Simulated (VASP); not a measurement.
# CaPb3Se4 (Cmmm) in VASP: single point with PBEsol

Aim: the single point of CaPb3Se4 with PBEsol.

Everything below comes from runs of VASP 6.6.1. Logs are shortened: lines on timing, memory, paths and dates and some standing lists are left out, and cuts for length are marked.

### Step 1. The cell of the first run

Symmetry: Cmmm, No. 65, orthorhombic system. The conventional cell has a = 8.683 Å, b = 12.262 Å, c = 4.330 Å, α = 90.00°, β = 90.00°, γ = 90.00°. Ca (site symmetry mmm) has 6 Se at 3.01 Å within 4.0 Å. Pb (site symmetry 2/m) has 6 Se at 3.07 Å within 4.0 Å. Within 4.1 Å of Pb (site symmetry mmm) lie 6 Se at 3.12 Å. Within 4.0 Å of Se (site symmetry m2m) lie 1 Ca at 3.01 Å and 5 Pb at 3.07 to 3.12 Å. Within 4.0 Å of Se (site symmetry 2mm) lie 2 Ca at 3.01 Å and 4 Pb at 3.07 to 3.12 Å.

### Step 2. Single point, PBEsol

Contents of INCAR:

```
SYSTEM = CaPb3Se4
  PREC = Accurate
  ENCUT = 520
  EDIFF = 1E-7
  ISMEAR = 0
  SIGMA = 0.1
  LREAL = Auto
  LASPH = .True.
  NELM = 80
  ALGO = Normal
  ISIF = 2
  LWAVE = .False.
  LCHARG = .True.
  GGA = PS
  LELF = .True.
  LVHAR = .True.
  NBANDS = 90
  ISYM = 0
```

Contents of KPOINTS:

```
Automatic mesh
0
Gamma
  2 2 2
  0.5 0.5 0.5
```

Contents of POSCAR:

```
CaPb3Se4
1.0
    0.0000000000      0.0000000000      8.6602564400
   -4.3413365500     -6.1310165700      4.3301282200
    4.3413365500     -6.1310165700      4.3301282200
Ca Pb Se
2 6 8
Direct
    0.0000000000      0.5000000000      0.5000000000
    0.5000000000      0.5000000000      0.5000000000
    0.0000000000      0.0000000000      0.5000000000
    0.5000000000      0.0000000000      0.5000000000
    0.5000000000      0.5000000000      0.0000000000
    0.0000000000      0.5000000000      0.0000000000
    0.0000000000      0.0000000000      0.0000000000
    0.5000000000      0.0000000000      0.0000000000
    0.2452419700      0.2547580300      0.2547580300
    0.7452419700      0.2547580300      0.2547580300
    0.7547580300      0.7452419700      0.7452419700
    0.2547580300      0.7452419700      0.7452419700
    0.2500000000      0.2591523900      0.7408476100
    0.7500000000      0.2591523900      0.7408476100
    0.2500000000      0.7408476100      0.2591523900
    0.7500000000      0.7408476100      0.2591523900
```

Potentials or basis: VASP PAW PBE potentials, release 64 (Ca_sv, Pb_d, Se).

On the command line:

```bash
$ cat potpaw_PBE.64/Ca_sv/POTCAR potpaw_PBE.64/Pb_d/POTCAR potpaw_PBE.64/Se/POTCAR > POTCAR
$ mpirun -np 1 vasp_std > vasp.out
```

OUTCAR:

```text
SYSTEM = CaPb3Se4
   PREC = Accurate
   ENCUT = 520
   EDIFF = 1E-7
   ISMEAR = 0
   LREAL = Auto
   LASPH = .True.
   NELM = 80
   ISIF = 2
   GGA = PS
   ISYM = 0

 ion  position               nearest neighbor table
   1  0.000  0.500  0.500-
   2  0.500  0.500  0.500-
   3  0.000  0.000  0.500-   9 3.07  10 3.07  11 3.07  12 3.07  14 3.07  15 3.07
   4  0.500  0.000  0.500-   9 3.07  10 3.07  11 3.07  12 3.07  13 3.07  16 3.07
   5  0.500  0.500  0.000-   9 3.07  10 3.07  11 3.07  12 3.07  14 3.07  15 3.07
   6  0.000  0.500  0.000-   9 3.07  10 3.07  11 3.07  12 3.07  13 3.07  16 3.07
   7  0.000  0.000  0.000-  13 3.12  16 3.12  15 3.12  14 3.12  10 3.12  12 3.12
   8  0.500  0.000  0.000-  14 3.12  15 3.12  13 3.12  16 3.12   9 3.12  11 3.12
   9  0.245  0.255  0.255-   3 3.07   4 3.07   5 3.07   6 3.07   8 3.12
  10  0.745  0.255  0.255-   3 3.07   4 3.07   5 3.07   6 3.07   7 3.12
  11  0.755  0.745  0.745-   3 3.07   4 3.07   5 3.07   6 3.07   8 3.12
  12  0.255  0.745  0.745-   3 3.07   4 3.07   5 3.07   6 3.07   7 3.12
  13  0.250  0.259  0.741-   4 3.07   6 3.07   7 3.12   8 3.12
  14  0.750  0.259  0.741-   3 3.07   5 3.07   8 3.12   7 3.12
  15  0.250  0.741  0.259-   3 3.07   5 3.07   8 3.12   7 3.12
  16  0.750  0.741  0.259-   4 3.07   6 3.07   7 3.12   8 3.12

IMPORTANT INFORMATION: All symmetrisations will be switched off!
NOSYMM: (Re-)initialisation of all symmetry stuff for point group C_1.

----------------------------------------------------------------------------------------

                                     Primitive cell

  volume of cell :     461.0167

  direct lattice vectors                    reciprocal lattice vectors
     0.000000000  0.000000000  8.660256440     0.000000000  0.081552544  0.115470022
    -4.341336550 -6.131016570  4.330128220    -0.115171905 -0.081552544  0.000000000
     4.341336550 -6.131016570  4.330128220     0.115171905 -0.081552544  0.000000000

  length of vectors
     8.660256440  8.671019411  8.671019411     0.141365284  0.141121880  0.141121880

  position of ions in fractional coordinates (direct lattice)
     1.000000000  0.500000000  0.500000000
     0.500000000  0.500000000  0.500000000
     1.000000000  0.000000000  0.500000000
     0.500000000  0.000000000  0.500000000
     0.500000000  0.500000000  0.000000000
     1.000000000  0.500000000  0.000000000
[... 8 lines left out ...]
     0.250000000  0.740847610  0.259152390
     0.750000000  0.740847610  0.259152390

  ion indices of the primitive-cell ions
   primitive index   ion index
                 1           1
                 2           2
                 3           3
                 4           4
                 5           5
                 6           6
[... 8 lines left out ...]
                15          15
                16          16

----------------------------------------------------------------------------------------

 KPOINTS: Automatic mesh

Automatic generation of k-mesh.
 Grid dimensions read from file:
 generate k-points for:    2    2    2

 Generating k-lattice:

  Cartesian coordinates                     Fractional coordinates (reciprocal lattice)
     0.000000000  0.040776272  0.057735011     0.500000000 -0.000000000 -0.000000000
    -0.057585952 -0.040776272  0.000000000     0.000000000  0.500000000  0.000000000
     0.057585952 -0.040776272  0.000000000     0.000000000  0.000000000  0.500000000

  Length of vectors
     0.070682642  0.070560940  0.070560940

  Shift w.r.t. Gamma in fractional coordinates (k-lattice)
     0.500000000  0.500000000  0.500000000

 Subroutine IBZKPT returns following result:
 ===========================================

 Found      8 irreducible k-points:

 Following reciprocal coordinates:
            Coordinates               Weight
  0.250000  0.250000  0.250000      2.000000
  0.250000  0.000000  0.000000      2.000000
 -0.250000  0.250000  0.250000      2.000000
 -0.250000  0.500000  0.500000      2.000000
  0.250000 -0.250000  0.250000      2.000000
  0.250000  0.500000  0.000000      2.000000
 -0.250000 -0.250000  0.250000      2.000000
 -0.250000 -0.000000  0.500000      2.000000
   k-points           NKPTS =      8   k-points in BZ     NKDIM =      8   number of bands    NBANDS=     90
   number of dos      NEDOS =    301   number of ions     NIONS =     16
   total plane-waves  NPLWV = 262144
   dimension x,y,z NGX =    64 NGY =   64 NGZ =   64
   dimension x,y,z NGXF=   128 NGYF=  128 NGZF=  128
   ions per type =               2   6   8
   NGX,Y,Z   is equivalent  to a cutoff of  12.29, 12.27, 12.27 a.u.
   NGXF,Y,Z  is equivalent  to a cutoff of  24.57, 24.54, 24.54 a.u.
 SYSTEM =  CaPb3Se4
   PREC   = accura    normal or accurate (medium, high low for compatibility)
   ISTART =      0    job   : 0-new  1-cont  2-samecut
   ICHARG =      2    charge: 1-file 2-atom 10-const
   ISPIN  =      1    spin polarized calculation?
   LNONCOLLINEAR =      F non collinear calculations
   LSORBIT =      F    spin-orbit coupling
   LASPH  =      T    aspherical Exc in radial PAW
   ENCUT  =  520.0 eV  38.22 Ry    6.18 a.u.  16.10 16.12 16.12*2*pi/ulx,y,z
   NELM   =     80;   NELMIN=  2; NELMDL= -5     # of ELM steps
   EDIFF  = 0.1E-06   stopping-criterion for ELM
   LREAL  =      T    real-space projection
   EDIFFG = 0.1E-05   stopping-criterion for IOM
   NSW    =      0    number of steps for IOM
   IBRION =     -1    ionic relax: 0-MD 1-quasi-New 2-CG
   NFREE  =      0    steps in history (QN), initial steepest desc. (CG)
   ISIF   =      2    stress and relaxation
   ISYM   =      0    0-nonsym 1-usesym 2-fastsym
   POTIM  = 0.5000    time-step for ionic-motion
   TEBEG  =    0.0;   TEEND  =   0.0 temperature during run
   PSTRESS=    0.0 pullay stress
   NELECT =     152.0000    total number of electrons
   NUPDOWN=      -1.0000    fix difference up-down
   EMIN   =  10.00;   EMAX   =-10.00  energy-range for DOS
   EFERMI =   0.00;   METHOD = LEGACY
   ISMEAR =     0;   SIGMA  =   0.10  broadening in eV -4-tet -1-fermi 0-gaus
   EFERMI_NEDOS =   21; number of points for ismear=-14 and -15
   IALGO  =     38    algorithm
   IMIX   =      4    mixing-type and parameters
     AMIX     =   0.40;   BMIX     =  1.00
     AMIX_MAG =   1.60;   BMIX_MAG =  1.00
  volume/ion in A,a.u.               =      28.81       194.44
  Fermi-wavevector in a.u.,A,eV,Ry     =   1.130968  2.137220 17.403069  1.279089
  Thomas-Fermi vector in A             =   2.267666
   LORBIT       =      0    0 simple, 1 ext, 2 COOP (PROOUT), +10 PAW based schemes
   GGA     = PS    functional components
   LHFCALC =     F    Hartree Fock is set to
   AEXX    =    0.0000 exact exchange contribution
   IVDW    =     0    specifies the selected vdW correction
   LEPSILON=     F    determine dielectric tensor
   LRPA    =     F    only Hartree local field effects (RPA)
 non-spin polarized calculation
 Gauss-broadening in eV      SIGMA  =   0.10
  energy-cutoff  :      520.00
  volume of cell :      461.02
 maximum number of plane-waves:     12427
   NGX = 33   NGY = 33   NGZ = 33

 number of electron     151.9999993 magnetization

 Free energy of the ion-electron system (eV)
  ---------------------------------------------------
  ext. energy  EPLUGINS =         0.00000000
  ---------------------------------------------------
  free energy    TOTEN  =       -73.49735639 eV

  energy without entropy =      -73.49735639  energy(sigma->0) =      -73.49735639

 E-fermi :   4.0807     XC(G=0):  -9.4932

 val. band max:        3.6051220248   @ k =   0.2500   0.5000   0.0000
 cond. band min:       5.4224598110   @ k =   0.2500   0.0000   0.0000
 fundamental gap:      1.8173377861
 Fermi energy:         4.0806784717

 k-point     1 :       0.2500    0.2500    0.2500
  band No.  band energies     occupation
      1     -36.3458      2.00000
      2     -36.3448      2.00000
      3     -17.4614      2.00000
      4     -17.4555      2.00000
      5     -17.4499      2.00000
      6     -17.4479      2.00000
[... 80 lines left out ...]
     87       7.0012      0.00000
     88       7.0835      0.00000

 k-point     2 :       0.2500    0.0000    0.0000
  band No.  band energies     occupation
      1     -36.3458      2.00000
      2     -36.3448      2.00000
      3     -17.4614      2.00000
      4     -17.4555      2.00000
      5     -17.4499      2.00000
      6     -17.4479      2.00000
[... 80 lines left out ...]
     87       7.0012      0.00000
     88       7.0835      0.00000

 k-point     3 :      -0.2500    0.2500    0.2500
  band No.  band energies     occupation
      1     -36.3458      2.00000
      2     -36.3448      2.00000
      3     -17.4614      2.00000
      4     -17.4556      2.00000
      5     -17.4500      2.00000
      6     -17.4479      2.00000
[... 80 lines left out ...]
     87       7.2445      0.00000
     88       7.3256      0.00000

 k-point     4 :      -0.2500    0.5000    0.5000
  band No.  band energies     occupation
      1     -36.3458      2.00000
      2     -36.3448      2.00000
      3     -17.4614      2.00000
      4     -17.4556      2.00000
      5     -17.4500      2.00000
      6     -17.4479      2.00000
[... 80 lines left out ...]
     87       7.2445      0.00000
     88       7.3256      0.00000

 k-point     5 :       0.2500   -0.2500    0.2500
  band No.  band energies     occupation
      1     -36.3458      2.00000
      2     -36.3448      2.00000
      3     -17.4614      2.00000
      4     -17.4556      2.00000
      5     -17.4500      2.00000
      6     -17.4479      2.00000
[... 80 lines left out ...]
     87       7.2036      0.00000
     88       7.2916      0.00000

 k-point     6 :       0.2500    0.5000    0.0000
  band No.  band energies     occupation
      1     -36.3458      2.00000
      2     -36.3448      2.00000
      3     -17.4614      2.00000
      4     -17.4556      2.00000
      5     -17.4500      2.00000
      6     -17.4479      2.00000
[... 80 lines left out ...]
     87       7.2036      0.00000
     88       7.2917      0.00000

 k-point     7 :      -0.2500   -0.2500    0.2500
  band No.  band energies     occupation
      1     -36.3458      2.00000
      2     -36.3448      2.00000
      3     -17.4614      2.00000
      4     -17.4556      2.00000
      5     -17.4500      2.00000
      6     -17.4479      2.00000
[... 80 lines left out ...]
     87       7.2036      0.00000
     88       7.2916      0.00000

 k-point     8 :      -0.2500   -0.0000    0.5000
  band No.  band energies     occupation
      1     -36.3458      2.00000
      2     -36.3448      2.00000
      3     -17.4614      2.00000
      4     -17.4556      2.00000
      5     -17.4500      2.00000
      6     -17.4479      2.00000
[... 80 lines left out ...]
     87       7.2036      0.00000
     88       7.2917      0.00000
 [bands above 88 left out]

------------------------ aborting loop because EDIFF is reached ----------------------------------------

  FORCE on cell =-STRESS in cart. coord.  units (eV):
  Direction    XX          YY          ZZ          XY          YZ          ZX
  --------------------------------------------------------------------------------------
  -------------------------------------------------------------------------------------
  Total       -5.3190105     -5.8517499     -5.6300716     -0.0000142     -0.0000232      0.0000008
  in kB      -18.4852249    -20.3366607    -19.5662593     -0.0000493     -0.0000805      0.0000029
  external PRESSURE =     -19.4627150 kB  Pullay stress =       0.0000000 kB

 VOLUME and BASIS-vectors are now :
 -----------------------------------------------------------------------------
  energy-cutoff  :      520.00
  volume of cell :      461.02
      direct lattice vectors                 reciprocal lattice vectors
     0.000000000  0.000000000  8.660256440     0.000000000  0.081552544  0.115470022
    -4.341336550 -6.131016570  4.330128220    -0.115171905 -0.081552544  0.000000000
     4.341336550 -6.131016570  4.330128220     0.115171905 -0.081552544  0.000000000

 POSITION                                       TOTAL-FORCE (eV/Angst)
 -----------------------------------------------------------------------------------
      0.00000     -6.13102      4.33013         0.000004     -0.000001     -0.000000
      0.00000     -6.13102      8.66026        -0.000001     -0.000005     -0.000002
      2.17067     -3.06551      2.16506         0.000006     -0.000001     -0.000001
      2.17067     -3.06551      6.49519         0.000004     -0.000000      0.000003
     -2.17067     -3.06551      6.49519        -0.000006     -0.000004      0.000001
     -2.17067     -3.06551      2.16506        -0.000005      0.000000     -0.000000
[... 8 lines left out ...]
     -2.09120     -6.13102      6.49519        -0.058869      0.000001      0.000002
     -2.09120     -6.13102     10.82532        -0.058861     -0.000001     -0.000005
 -----------------------------------------------------------------------------------
    total drift:                                0.000003      0.000001      0.000002

  FREE ENERGIE OF THE ION-ELECTRON SYSTEM (eV)
  ---------------------------------------------------
  free  energy   TOTEN  =       -73.4973563884 eV

  energy  without entropy=      -73.4973563884  energy(sigma->0) =      -73.49735639
```

Wall time 33 min (1 thread of Intel Xeon 8259CL, shared host); peak memory 0.67 GiB.

What came out:

| Item | Value |
| --- | --- |
| Free energy | -73.4974 eV |
| Pressure | -1.9 GPa |
| Largest force | 0.059 eV/Å |
| Band gap on the k mesh | 1.82 eV |

Forces on the atoms (eV/Å):
```
Ca   0.000  0.000  0.000
Ca   0.000  0.000  0.000
Pb   0.000  0.000  0.000
Pb   0.000  0.000  0.000
Pb   0.000  0.000  0.000
Pb   0.000  0.000  0.000
Pb   0.000  0.000  0.000
Pb   0.000  0.000  0.000
Se   0.000  0.044  0.000
Se   0.000  0.044  0.000
Se   0.000 -0.044  0.000
Se   0.000 -0.044  0.000
Se   0.059  0.000  0.000
Se   0.059  0.000  0.000
Se  -0.059  0.000  0.000
Se  -0.059  0.000  0.000
```

Caveat: the PAW data sets were made with another functional, which shifts forces and pressure a little; spin-orbit coupling is left out, which moves the levels of the heavy elements; a shifted mesh leaves out Γ, where band edges can lie. A k mesh can miss the band edges.
